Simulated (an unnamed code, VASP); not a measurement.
# Cross-check of Al32O49 (start site: O_i (8-fold void)) between VASP and the unnamed code

Aim: how closely do two programs agree when they are given the same cell, functional and k mesh? Of the first pair: The structure shown is the start of the unnamed-code relaxation below; VASP solves that cell, so the two are compared at the walk's first step.

Method: plane waves, with VASP 6.6.1 beside it; HSE06, in the unnamed code.

**1. Set-up**

The cell holds 81 atoms: 32 Al and 49 O. Cell: a = 10.278 Å, b = 10.278 Å, c = 10.278 Å, α = 55.3°, β = 55.3°, γ = 55.3°. It derives from Al2O3 (Al2O3 (R-3c)). Nearest the centre at fractional (0.495, 0.496, 0.009): O81 at 0.97 Å, Al6 at 1.66 Å, Al27 at 1.76 Å, O52 at 2.01 Å, O48 at 2.03 Å, O75 at 2.09 Å, O38 at 2.23 Å, O67 at 2.28 Å. The cell carries charge −2.

Structure file:

```cif
data_structure
_symmetry_space_group_name_H-M 'P 1'
_symmetry_Int_Tables_number 1
_cell_length_a 10.2781
_cell_length_b 10.2781
_cell_length_c 10.2781
_cell_angle_alpha 55.345
_cell_angle_beta 55.345
_cell_angle_gamma 55.345
_cell_volume 684.72
loop_
_atom_site_label
_atom_site_type_symbol
_atom_site_fract_x
_atom_site_fract_y
_atom_site_fract_z
_atom_site_occupancy
Al1 Al 0.31739 0.33158 0.31076 1
Al2 Al 0.43716 0.42008 0.43075 1
Al3 Al 0.07413 0.07563 0.07065 1
Al4 Al 0.17030 0.17982 0.17748 1
Al5 Al 0.32646 0.32760 0.82793 1
Al6 Al 0.43654 0.42307 0.94961 1
Al7 Al 0.07381 0.07470 0.57345 1
Al8 Al 0.18255 0.17758 0.66795 1
Al9 Al 0.32390 0.82539 0.32177 1
Al10 Al 0.42623 0.92628 0.42407 1
Al11 Al 0.06317 0.57337 0.07024 1
Al12 Al 0.16751 0.67836 0.17225 1
Al13 Al 0.32282 0.82660 0.82360 1
Al14 Al 0.42496 0.92383 0.92948 1
Al15 Al 0.08007 0.57393 0.56553 1
Al16 Al 0.17446 0.67701 0.67417 1
Al17 Al 0.79855 0.32856 0.31175 1
Al18 Al 0.92010 0.42431 0.42145 1
Al19 Al 0.57860 0.07332 0.07328 1
Al20 Al 0.66980 0.19562 0.17962 1
Al21 Al 0.83049 0.32122 0.81704 1
Al22 Al 0.93078 0.43032 0.91771 1
Al23 Al 0.57577 0.07337 0.58040 1
Al24 Al 0.67762 0.17846 0.68486 1
Al25 Al 0.81846 0.82794 0.32300 1
Al26 Al 0.92441 0.92499 0.42519 1
Al27 Al 0.56824 0.55578 0.07837 1
Al28 Al 0.67454 0.67829 0.16946 1
Al29 Al 0.82296 0.82294 0.82280 1
Al30 Al 0.92510 0.92866 0.92483 1
Al31 Al 0.57050 0.57198 0.57766 1
Al32 Al 0.67747 0.67602 0.67387 1
O33 O 0.22028 0.02827 0.37473 1
O34 O 0.47202 0.12373 0.27820 1
O35 O 0.01997 0.37341 0.22564 1
O36 O 0.37288 0.22401 0.03454 1
O37 O 0.12530 0.27930 0.46878 1
O38 O 0.23970 0.48210 0.12931 1
O39 O 0.22328 0.03150 0.87028 1
O40 O 0.46765 0.12143 0.78891 1
O41 O 0.03343 0.37577 0.71458 1
O42 O 0.38229 0.22497 0.51886 1
O43 O 0.12715 0.27742 0.97004 1
O44 O 0.27908 0.47237 0.62276 1
O45 O 0.22926 0.52666 0.36558 1
O46 O 0.46973 0.62788 0.27612 1
O47 O 0.02660 0.87674 0.21953 1
O48 O 0.36837 0.72809 0.02746 1
O49 O 0.12654 0.77873 0.46662 1
O50 O 0.27395 0.97402 0.12648 1
O51 O 0.21242 0.53178 0.87242 1
O52 O 0.47089 0.62525 0.78170 1
O53 O 0.02918 0.87587 0.71867 1
O54 O 0.37322 0.72347 0.52772 1
O55 O 0.12245 0.78492 0.96746 1
O56 O 0.28143 0.97286 0.62148 1
O57 O 0.72060 0.02349 0.37958 1
O58 O 0.96627 0.12640 0.27725 1
O59 O 0.62881 0.34726 0.25611 1
O60 O 0.87938 0.22398 0.01978 1
O61 O 0.61870 0.26972 0.50820 1
O62 O 0.80546 0.49293 0.09875 1
O63 O 0.72358 0.02066 0.87619 1
O64 O 0.98022 0.12254 0.77384 1
O65 O 0.52229 0.37844 0.72784 1
O66 O 0.87548 0.22005 0.53550 1
O67 O 0.64960 0.25847 0.94194 1
O68 O 0.77803 0.47436 0.62075 1
O69 O 0.71346 0.52786 0.37508 1
O70 O 0.95907 0.63042 0.28026 1
O71 O 0.52716 0.87587 0.22079 1
O72 O 0.87175 0.73080 0.02430 1
O73 O 0.62152 0.77775 0.47405 1
O74 O 0.77778 0.97247 0.12504 1
O75 O 0.72818 0.52755 0.86868 1
O76 O 0.97401 0.62902 0.76784 1
O77 O 0.52848 0.87496 0.72143 1
O78 O 0.87782 0.72010 0.52469 1
O79 O 0.62285 0.77920 0.97027 1
O80 O 0.78043 0.96681 0.62544 1
O81 O 0.49212 0.40422 0.11853 1
```

**2. The unnamed code: relaxation, HSE06**

The unnamed code runs on its PAW soft_1 files.

The two programs are compared at the cell with which this relaxation starts, whose forces are those of its first step.

The input, input.yaml:

```yaml
crystal:
  checkpoint: "../qm2.relax.run"
  host: checkpoint
total_charge: -2
basis:
  ecutwfc: 420
  xc_grid: 2
hamiltonian:
  xc: hse06
  pseudopotentials: { kind: paw, paw: { folder: soft_1 } }
kpoints:
  mp_grid: { grid: [1, 1, 1] }
scf:
  occupations: { method: fixed }
  max_iter: 60
output:
  forces: true
  charged_corrections:
    epsilon: [3.29, 3.29, 3.26]
    static_epsilon: [9.66, 9.66, 11.75]
    defect_position: [0.494761, 0.495964, 0.009276]
relax:
  f_tol: 0.03
  max_steps: 40
  escape_saddle: false
checkpoint:
  read: "../qm2.relax.run"
  write: "../qm2.hrelax.run"
  compress: false
  write_wavefunctions: true
  write_every: 100000
```

Command:

```bash
$ dft run input.yaml --threads 8 --pin off --max-ram 18841MiB --backend cpu --events-out ev --progress --plain --runs-dir out
```

Numbers of over 12 decimals in the logs are rounded to 6 here.

The log of the run:

```text
Warning: checkpoint.read: hamiltonian.xc differs: saved pbesol, current hse06; the SCF iterates under this deck's functional from the saved state
crystal.checkpoint: the structure is that of <dir>, a `relax` run, at its step 10: its result, under pbesol at a charge of -2 e; 81 atoms read, 0 with a starting moment; this deck's functional is hse06; crystal.structure_sha256 for this input is
exact exchange: scf.exx.singularity resolves to wigner_seitz, which cuts the screened interaction at the faces of the exchange supercell's Wigner-Seitz cell, so that each pair interacts once, at the shortest of its separations (the periodic images that this leaves out come, for a point-like exchange hole, to about 0.017 eV on a filled level). The cut falls within the interaction's reach, and what an exchange supercel [...]
Engine: dft, aarch64-unknown-linux-gnu
Pseudopotentials: kind: paw
Pseudopotential: Al, paw, valence charge 3, recommended cutoff 420 eV (normal), soft_1/Al.paw
Pseudopotential: O, paw, valence charge 6, recommended cutoff 420 eV (normal), soft_1/O.paw
Functional definition: HSE06
  parameter a = 0.25
  parameter omega = 0.11/bohr
  exchange = pbe_x - a*pbe_x_sr(omega) + a*exact_x_sr(omega)
  correlation = pbe_c
davidson cushion auto → on  (no smearing: the cushion is to keep the highest requested band from converging to the state above it; pin scf.eigensolver.cushion to override)
Crystal: 81 atoms, lattice volume = 684.717 Å³
Basis set: ecut = 420 eV, 13355 PW (Γ), exchange–correlation on 144×144×144 points (8 copies of the dense FFT grid, shifted against one another)
Bands: 277, of which v1, the nominal top of the filled ones, is band 196 counted from 1 (195 counted from 0)
Symmetry: 1 space group operations
Space group: P1 (ITA 1), of the structure as read, at distance tolerance 8.8e-5 Å
k-points: 1
Non-local potential: Al, projectors of the file, l = 0: 2, l = 1: 2, l = 2: 1
Non-local potential: O, projectors of the file, l = 0: 2, l = 1: 2, l = 2: 1
PAW form: soft (Blöchl's): semilocal exchange-correlation on the pseudo side does not see the compensation charge
PAW frozen core: Al, regenerated for the run's functional, and the local potential with it (the file was generated under x = pbe(κ = 0.804, μ = 0.219515), c = pbe(β = 0.066725))
PAW frozen core: O, regenerated for the run's functional, and the local potential with it (the file was generated under x = pbe(κ = 0.804, μ = 0.219515), c = pbe(β = 0.066725))
PAW one-centre angular grid: Al, 110 points (default); XC on 64 Gauss nodes
PAW one-centre angular grid: O, 110 points (default); XC on 96 Gauss nodes
Initial density: read from a saved state, or passed on in memory by an earlier SCF of this step, an earlier step, the calling program or the single point that the run made first
Initial wavefunctions: pseudopotential atomic-orbital guess
Functional: x = pbe(κ = 0.804, μ = 0.219515), c = pbe(β = 0.066725), warm-up for x = pbe(κ = 0.804, μ = 0.219515) + 0.25 (exact − pbe) at short range (hse, ω = 0.207870 Å⁻¹), c = pbe(β = 0.066725); HSE06 as pw.x's `hse` composes it (authors' and Libxc's form: `xc: wpbeh`)
iter 1 solved again at ethr=3.32e-4 eV; its pass at ethr=1.00e-1 eV (dr2=1.30e0 eV) is discarded
SCF iter   1: F=—  HF=-45096.906351 eV  |F-HF|=—  |Δ(HF+E_count)|=         —  Δρ=1.63e-2  dr2=1.34e0  ethr=3.32e-4  ⟨swp⟩=10.0  Hψ=2140  notcnv=0
preconditioner: auto → none  [insulator: Δε(μ)=4.921 eV  Ē_g=17.518 eV  n_scr=174 (ndim 8)  ℏωp=28.1 eV  f_vac=0.000]
SCF iter   2: F=—  HF=-45096.562068 eV  |F-HF|=—  |Δ(HF+E_count)|=   3.44e-1  Δρ=6.17e-3  dr2=1.48e-1  ethr=3.32e-4  ⟨swp⟩=3.0  Hψ=821  notcnv=0
iter 3 solved again at ethr=4.27e-7 eV; its pass at ethr=3.76e-5 eV (dr2=1.68e-3 eV) is discarded
SCF iter   3: F=—  HF=-45096.514993 eV  |F-HF|=—  |Δ(HF+E_count)|=   4.71e-2  Δρ=7.88e-4  dr2=1.66e-3  ethr=4.27e-7  ⟨swp⟩=4.0  Hψ=1555  notcnv=0
[...]
guard bands above this table: 26 of the run's 277 bands. The solve was not asked for them (output.publish_guard_bands: true or output.eigenvalues: true publishes all)
--- Relaxed structure (3 steps of the walk, 3 accepted, 0 SCFs on fresh bases) ---
  F+E_penalty+E_count = -45107.83331836 eV   max|allowed force component| = 1.580e-2 eV/Å
  atoms:
    - { symbol: Al, position: [0.316384, 0.332166, 0.310787] }
    - { symbol: Al, position: [0.437189, 0.419507, 0.431589] }
    - { symbol: Al, position: [0.074145, 0.076093, 0.070445] }
    - { symbol: Al, position: [0.170308, 0.179905, 0.177474] }
    - { symbol: O, position: [0.220082, 0.028447, 0.374808] }
    - { symbol: O, position: [0.471818, 0.123814, 0.278348] }
    - { symbol: O, position: [0.021295, 0.373369, 0.225153] }
    - { symbol: O, position: [0.373080, 0.224277, 0.034560] }
    - { symbol: O, position: [0.125612, 0.279272, 0.468711] }
    - { symbol: O, position: [0.240349, 0.483054, 0.128230] }
    - { symbol: Al, position: [0.326703, 0.327999, 0.828229] }
    - { symbol: Al, position: [0.438048, 0.422762, 0.951184] }
    - { symbol: Al, position: [0.074032, 0.074611, 0.573859] }
    - { symbol: Al, position: [0.182621, 0.177490, 0.668034] }
    - { symbol: O, position: [0.223251, 0.031564, 0.870391] }
    - { symbol: O, position: [0.467451, 0.121397, 0.788978] }
    - { symbol: O, position: [0.033471, 0.375829, 0.714503] }
    - { symbol: O, position: [0.382534, 0.224818, 0.519472] }
    - { symbol: O, position: [0.127115, 0.277521, 0.969974] }
    - { symbol: O, position: [0.279261, 0.472395, 0.622361] }
    - { symbol: Al, position: [0.324108, 0.825337, 0.321756] }
    - { symbol: Al, position: [0.426225, 0.926331, 0.423865] }
    - { symbol: Al, position: [0.064091, 0.572706, 0.069794] }
    - { symbol: Al, position: [0.166732, 0.678933, 0.172029] }
    - { symbol: O, position: [0.228500, 0.526848, 0.365444] }
    - { symbol: O, position: [0.469622, 0.627858, 0.276162] }
    - { symbol: O, position: [0.026517, 0.877080, 0.219256] }
    - { symbol: O, position: [0.368488, 0.727844, 0.027521] }
    - { symbol: O, position: [0.126479, 0.778957, 0.466224] }
    - { symbol: O, position: [0.274010, 0.973925, 0.126573] }
    - { symbol: Al, position: [0.322983, 0.826803, 0.823702] }
    - { symbol: Al, position: [0.425104, 0.923911, 0.929602] }
    - { symbol: Al, position: [0.079941, 0.574171, 0.565363] }
    - { symbol: Al, position: [0.174117, 0.677055, 0.673938] }
    - { symbol: O, position: [0.210892, 0.532271, 0.871892] }
    - { symbol: O, position: [0.470707, 0.624789, 0.782526] }
    - { symbol: O, position: [0.029642, 0.875835, 0.718329] }
    - { symbol: O, position: [0.373166, 0.723223, 0.527891] }
    - { symbol: O, position: [0.122566, 0.785682, 0.967143] }
    - { symbol: O, position: [0.281754, 0.972711, 0.621492] }
    - { symbol: Al, position: [0.796813, 0.328906, 0.309938] }
    - { symbol: Al, position: [0.919753, 0.423673, 0.421275] }
    - { symbol: Al, position: [0.579214, 0.073358, 0.073112] }
    - { symbol: Al, position: [0.669222, 0.196097, 0.180946] }
[...]
- { symbol: Al, position: [0.830764, 0.320845, 0.817185] }
    - { symbol: Al, position: [0.930782, 0.430817, 0.917216] }
    - { symbol: Al, position: [0.575942, 0.072738, 0.581241] }
    - { symbol: Al, position: [0.678171, 0.178950, 0.683893] }
[...]
- { symbol: Al, position: [0.818370, 0.827764, 0.322865] }
    - { symbol: Al, position: [0.924265, 0.924861, 0.424998] }
    - { symbol: Al, position: [0.567028, 0.555583, 0.078751] }
    - { symbol: Al, position: [0.674855, 0.678309, 0.168772] }
[...]
- { symbol: O, position: [0.777958, 0.971398, 0.125010] }
    - { symbol: Al, position: [0.823065, 0.823518, 0.822623] }
    - { symbol: Al, position: [0.925361, 0.928139, 0.924908] }
    - { symbol: Al, position: [0.570496, 0.571754, 0.577677] }
    - { symbol: Al, position: [0.677535, 0.675576, 0.673821] }
    - { symbol: O, position: [0.727458, 0.527554, 0.869185] }
    - { symbol: O, position: [0.973635, 0.629304, 0.767621] }
    - { symbol: O, position: [0.528717, 0.874586, 0.721452] }
    - { symbol: O, position: [0.877590, 0.720098, 0.524722] }
    - { symbol: O, position: [0.622954, 0.780269, 0.970021] }
    - { symbol: O, position: [0.780823, 0.965983, 0.625419] }
    - { symbol: O, position: [0.491804, 0.403285, 0.120187] }
```

Wall time 1.9 min (8 threads of Arm Neoverse V1, shared host); peak memory 2 GiB.

The column dr2 measures how far the density is from self-consistency, as an energy; F and HF (Harris–Foulkes) agree once it is small.

**3. VASP: single point, HSE06, start cell, pair 1**

The same cell, functional and mesh now go to VASP, with its own data sets.

Lines of VASP's logs that name or quote its potential files are left out.

The run reads the wave functions of an earlier VASP run, which isn't shown here.

The input, INCAR:

```
SYSTEM = Al32O49
PREC = Accurate
ENCUT = 520
EDIFF = 1E-06
NELM = 100
ISMEAR = 0
SIGMA = 0.01
LREAL = Auto
ALGO = Normal
LHFCALC = .TRUE.
AEXX = 0.25
GGA = PE
HFSCREEN = 0.208
LASPH = .TRUE.
NELECT = 392
NBANDS = 252
PRECFOCK = Fast
LORBIT = 11
LWAVE = .FALSE.
LCHARG = .FALSE.
ISIF = 2
```

The input, POSCAR:

```
Al32O49
1.0
    4.7733053271      2.7558691155      8.6752450701
   -4.7733053271      2.7558691155      8.6752450701
    0.0000000000     -5.5117382311      8.6752450701
Al O
32 49
Direct
    0.3173922544      0.3315826309      0.3107589242
    0.4371587069      0.4200816514      0.4307512673
    0.0741285423      0.0756270846      0.0706457547
    0.1702993972      0.1798175397      0.1774825676
    0.3264619795      0.3275993465      0.8279265482
    0.4365433216      0.4230708962      0.9496081008
    0.0738130496      0.0747036274      0.5734543969
    0.1825504768      0.1775794979      0.6679511836
    0.3239016843      0.8253891936      0.3217713108
    0.4262298962      0.9262840173      0.4240673676
    0.0631656921      0.5733654035      0.0702392550
    0.1675068406      0.6783578826      0.1722473795
    0.3228178919      0.8266031802      0.8236000773
    0.4249564073      0.9238312617      0.9294834162
    0.0800714921      0.5739250880      0.5655313888
    0.1744557372      0.6770051942      0.6741695139
    0.7985524376      0.3285561046      0.3117516742
    0.9200985299      0.4243083305      0.4214489600
    0.5786007538      0.0733177612      0.0732794419
    0.6697954059      0.1956155986      0.1796209141
    0.8304888886      0.3212239593      0.8170404106
    0.9307840019      0.4303198924      0.9177116135
    0.5757688293      0.0733741917      0.5804011491
    0.6776155293      0.1784614135      0.6848610817
    0.8184615126      0.8279390123      0.3229961736
    0.9244054964      0.9249851786      0.4251917536
    0.5682394701      0.5557793411      0.0783692384
    0.6745413727      0.6782861573      0.1694635284
    0.8229571157      0.8229403558      0.8228030467
    0.9250990293      0.9286554748      0.9248327065
    0.5705039709      0.5719819824      0.5776556542
    0.6774693547      0.6760196255      0.6738720750
    0.2202844282      0.0282692653      0.3747288715
    0.4720198751      0.1237335439      0.2781977996
    0.0199669319      0.3734146761      0.2256422878
    0.3728793221      0.2240099431      0.0345387758
    0.1253022970      0.2792966362      0.4687840017
    0.2396986565      0.4820973552      0.1293126245
    0.2232793466      0.0315011264      0.8702776575
    0.4676508048      0.1214265667      0.7889094062
    0.0334343640      0.3757713586      0.7145755563
    0.3822918418      0.2249729719      0.5188550735
    0.1271462710      0.2774199180      0.9700401654
    0.2790834347      0.4723738146      0.6227612199
    0.2292599715      0.5266608086      0.3655804480
    0.4697265847      0.6278754875      0.2761215406
    0.0266023670      0.8767371734      0.2195277586
    0.3683749483      0.7280896286      0.0274613665
    0.1265362160      0.7787343862      0.4666170971
    0.2739470672      0.9740166775      0.1264776577
    0.2124155030      0.5317805751      0.8724184252
    0.4708866630      0.6252539095      0.7816989431
    0.0291791753      0.8758721319      0.7186680098
    0.3732221367      0.7234704208      0.5277163077
    0.1224490052      0.7849180457      0.9674588322
    0.2814267106      0.9728557673      0.6214773270
    0.7205968780      0.0234902041      0.3795767362
    0.9662688190      0.1263994360      0.2772487795
    0.6288147629      0.3472622729      0.2561138607
    0.8793781757      0.2239845259      0.0197758290
    0.6187012372      0.2697153908      0.5082002863
    0.8054608713      0.4929315236      0.0987544179
    0.7235785002      0.0206613872      0.8761946809
    0.9802234786      0.1225421196      0.7738420213
    0.5222877853      0.3784371508      0.7278420826
    0.8754773814      0.2200533543      0.5355009973
    0.6496042862      0.2584746869      0.9419421929
    0.7780318788      0.4743592870      0.6207546496
    0.7134583015      0.5278560952      0.3750778651
    0.9590651970      0.6304162017      0.2802569048
    0.5271565604      0.8758688019      0.2207910124
    0.8717454227      0.7308045119      0.0242992075
    0.6215178669      0.7777517444      0.4740455364
    0.7777799027      0.9724651232      0.1250366368
    0.7281783110      0.5275485725      0.8686773092
    0.9740141294      0.6290160857      0.7678382542
    0.5284819362      0.8749577819      0.7214267093
    0.8778183837      0.7201020952      0.5246894130
    0.6228491586      0.7792016123      0.9702667641
    0.7804339170      0.9668137815      0.6254366272
    0.4921221339      0.4042188947      0.1185331252
```

The input, KPOINTS:

```
Automatic mesh
0
Gamma
1 1 1
0 0 0
```

PAW data sets: Al and O (PBE family, release 64).

Command:

```bash
$ export OMP_NUM_THREADS=3
$ mpirun -np 1 vasp_gam
```

The log of the run:

```text
[banner, memory and clock lines left out]
running    1 mpi-ranks, on    1 nodes
[...]
Offloading initialized ...    1 GPUs detected
[...]
LDA part: xc-table for (Slater+PW92), standard interpolation
 found WAVECAR, reading the header
 POSCAR, INCAR and KPOINTS ok, starting setup
[...]
reading WAVECAR
 the WAVECAR file was read successfully
 initial charge from wavefunction
 entering main loop
       N       E                     dE             d eps       ncg     rms          rms(c)
DAV:   1    -0.707561244571E+03   -0.70756E+03   -0.17609E+01   616   0.875E+00    0.393E+01
DAV:   2    -0.707690433950E+03   -0.12919E+00   -0.51926E-01   648   0.154E+00    0.292E+01
DAV:   3    -0.707659674130E+03    0.30760E-01   -0.26903E-02   576   0.346E-01    0.185E+01
DAV:   4    -0.707650599018E+03    0.90751E-02   -0.61913E-03   576   0.162E-01    0.112E+01
[...]
DAV:  10    -0.707645991957E+03    0.88588E-05   -0.49619E-06   536   0.583E-03    0.427E-01
DAV:  11    -0.707645990175E+03    0.17817E-05   -0.16872E-06   400   0.371E-03    0.250E-01
DAV:  12    -0.707645990333E+03   -0.15827E-06   -0.82041E-07   336   0.267E-03
   1 F= -.70764599E+03 E0= -.70764599E+03  d E =-.145020E-28
```

Hardware: 1 × NVIDIA H100 80GB HBM3 (shared with other runs) with 1 MPI rank × 3 threads of AMD EPYC 7R13 (Zen 3), shared host.

OUTCAR, selected parts (step 3):

```text
  FREE ENERGIE OF THE ION-ELECTRON SYSTEM (eV)
  ---------------------------------------------------
  free  energy   TOTEN  =      -707.6459903334 eV

  energy  without entropy=     -707.6459903334  energy(sigma->0) =     -707.64599033
```

The run ends at a pressure of 5.70 GPa, with forces up to 0.14 eV/Å.

**4. Comparison**

Known differences besides the potentials themselves: exact exchange at q = 0 is treated differently, which shows on coarse meshes; VASP keeps PBE cores, the unnamed code makes them for the functional; fixed occupations in the unnamed code, narrow Gaussian smearing in VASP; the cutoff is 420 eV in the unnamed code and 520 eV in VASP (PREC = Accurate, projectors in real space); VASP takes a coarser grid for exact exchange (PRECFOCK = Fast). Total energies have different zeros and are not compared.

Forces on 10 of the 81 atoms, those with the largest forces and the largest differences (eV/Å; atoms numbered as in POSCAR):

| atom | unnamed code x, y, z | VASP x, y, z |
| --- | --- | --- |
| Al7 | -0.049, -0.019, 0.007 | -0.044, -0.018, -0.020 |
| Al13 | -0.006, -0.017, 0.031 | -0.004, -0.016, 0.000 |
| Al17 | -0.054, 0.045, -0.100 | -0.039, 0.039, -0.098 |
| Al20 | -0.087, 0.004, 0.093 | -0.068, 0.005, 0.097 |
| Al26 | -0.012, -0.012, -0.026 | -0.011, -0.011, 0.001 |
| O51 | -0.103, 0.019, -0.082 | -0.108, 0.016, -0.075 |
| O59 | -0.125, -0.001, -0.073 | -0.120, 0.001, -0.075 |
| O66 | 0.071, -0.075, 0.078 | 0.074, -0.080, 0.073 |
| O67 | -0.099, -0.015, 0.058 | -0.101, -0.009, 0.061 |
| O81 | 0.058, -0.112, 0.076 | 0.059, -0.107, 0.078 |

The forces differ by 9.7 meV/Å r.m.s., which is 25.9 % of the r.m.s. force of 0.037 eV/Å (both taken over all components). VASP's last cycles still show a density residual of 3e-02, so its state may not be settled. The cell carries a charge of -2 e against a uniform background, so its pressure also hangs on how the neutralising background is counted, and in a defect's cell a gap may be the spacing between its levels.

**5. The unnamed code: relaxation, HSE06**

This run makes the geometry at which the two programs are then compared.

The structure compared here is the end of the unnamed-code relaxation.

This is the run of step 2 again, met here at its other cell.

(Continued in part 2 of 2.)

[Lines on the potential files, build, host, timing and source positions are cut from VASP's logs without a mark.]

[Logs are printed without paths, hosts, clocks, repeated set-up lines and the standing remarks that a program may print on its own settings, such as how far it seeks lower states.]

[Hosts, paths, dates, database ids (printed as entryN), source tags and the programs' standing remarks are cut or masked in the printed files.]

[VASP runs that did not converge can be left out without a line of their own.]
